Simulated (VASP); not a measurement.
Set up this calculation in VASP 6.6.1, as the native input.

| Quantity | Value |
| --- | --- |
| Task | single point |
| Functional | PBE |
| Potentials or basis | VASP PAW PBE potentials, release 64 (Cs_sv, Cd, Cl) |
| Cutoff | 520 eV |
| k mesh | 3 × 3 × 1 |
| Occupations | fermi-dirac, width 0.05 eV |
| Spin | no spin polarisation |
| Dipole correction | no |
| Further INCAR settings | ALGO = Fast; EDIFF = 1e-07; NBANDS = 66 |

The structure of Cs4Cd2Cl7 (a cell with a defect) lies in POSCAR:

```
Cs4Cd2Cl7
1.0
    0.0000000000      5.2076860000      0.0000000000
    5.2076860000      0.0000000000      0.0000000000
    5.2076860000      5.2076860000    -16.7121200000
Cs Cd Cl
4 2 7
Direct
    0.4027174622      0.3323898733      0.1403917037
    0.5930553003      0.7373708370      0.3408854173
    0.2685000698      0.4129335091      0.6594235800
    0.6831414343      0.6126172130      0.8600660479
    0.0486148770     -0.0324533748      0.0001524642
   -0.0465246355     -0.0576729651      0.5001174597
    0.1468671671      0.2045438397      0.3370343200
    0.8998016342      0.8079963679      0.1545128924
    0.5491178653     -0.0297782125      0.0002050009
    0.0455042562      0.4669874255      0.0001980000
    0.2088929118      0.1170254297      0.8457903007
    0.8154037741      0.8732498117      0.6634603509
    0.6378347449      0.3247711308      0.5001057915
```

These files were run (other wordings do the same):

INCAR

```
SYSTEM = Cs4Cd2Cl7
  ALGO = Fast
  EDIFF = 1E-7
  ENCUT = 520
  GGA = PE
  ISIF = 2
  ISMEAR = -1
  LASPH = .True.
  LCHARG = .False.
  LREAL = .False.
  LWAVE = .False.
  NBANDS = 66
  NELM = 100
  PREC = Accurate
  SIGMA = 0.05
```

KPOINTS

```
k-points
0
Gamma
  3 3 1
  0 0 0
```

Potentials or basis: VASP PAW PBE potentials, release 64 (Cs_sv, Cd, Cl).

Launch:

```console
$ cat potpaw_PBE.64/Cs_sv/POTCAR potpaw_PBE.64/Cd/POTCAR potpaw_PBE.64/Cl/POTCAR > POTCAR
$ mpirun -np 1 vasp_std > vasp.out
```

It gave:

```json
{"Pressure": "2.1 GPa", "Largest force": "0.030 eV/Å", "Band gap on the k mesh": "none (metal or under the smearing width)"}
```

Caveat: the k mesh is coarse (spacing up to 0.42 Å⁻¹), so the values aren't converged; an odd number of electrons without spin polarisation forces a metal; a magnetic or distorted state may lie lower.

Run time: 3 min on 1 thread of Intel(R) Xeon(R) 6975P-C (Granite Rapids), with other jobs on the host, peak memory 0.53 GiB.
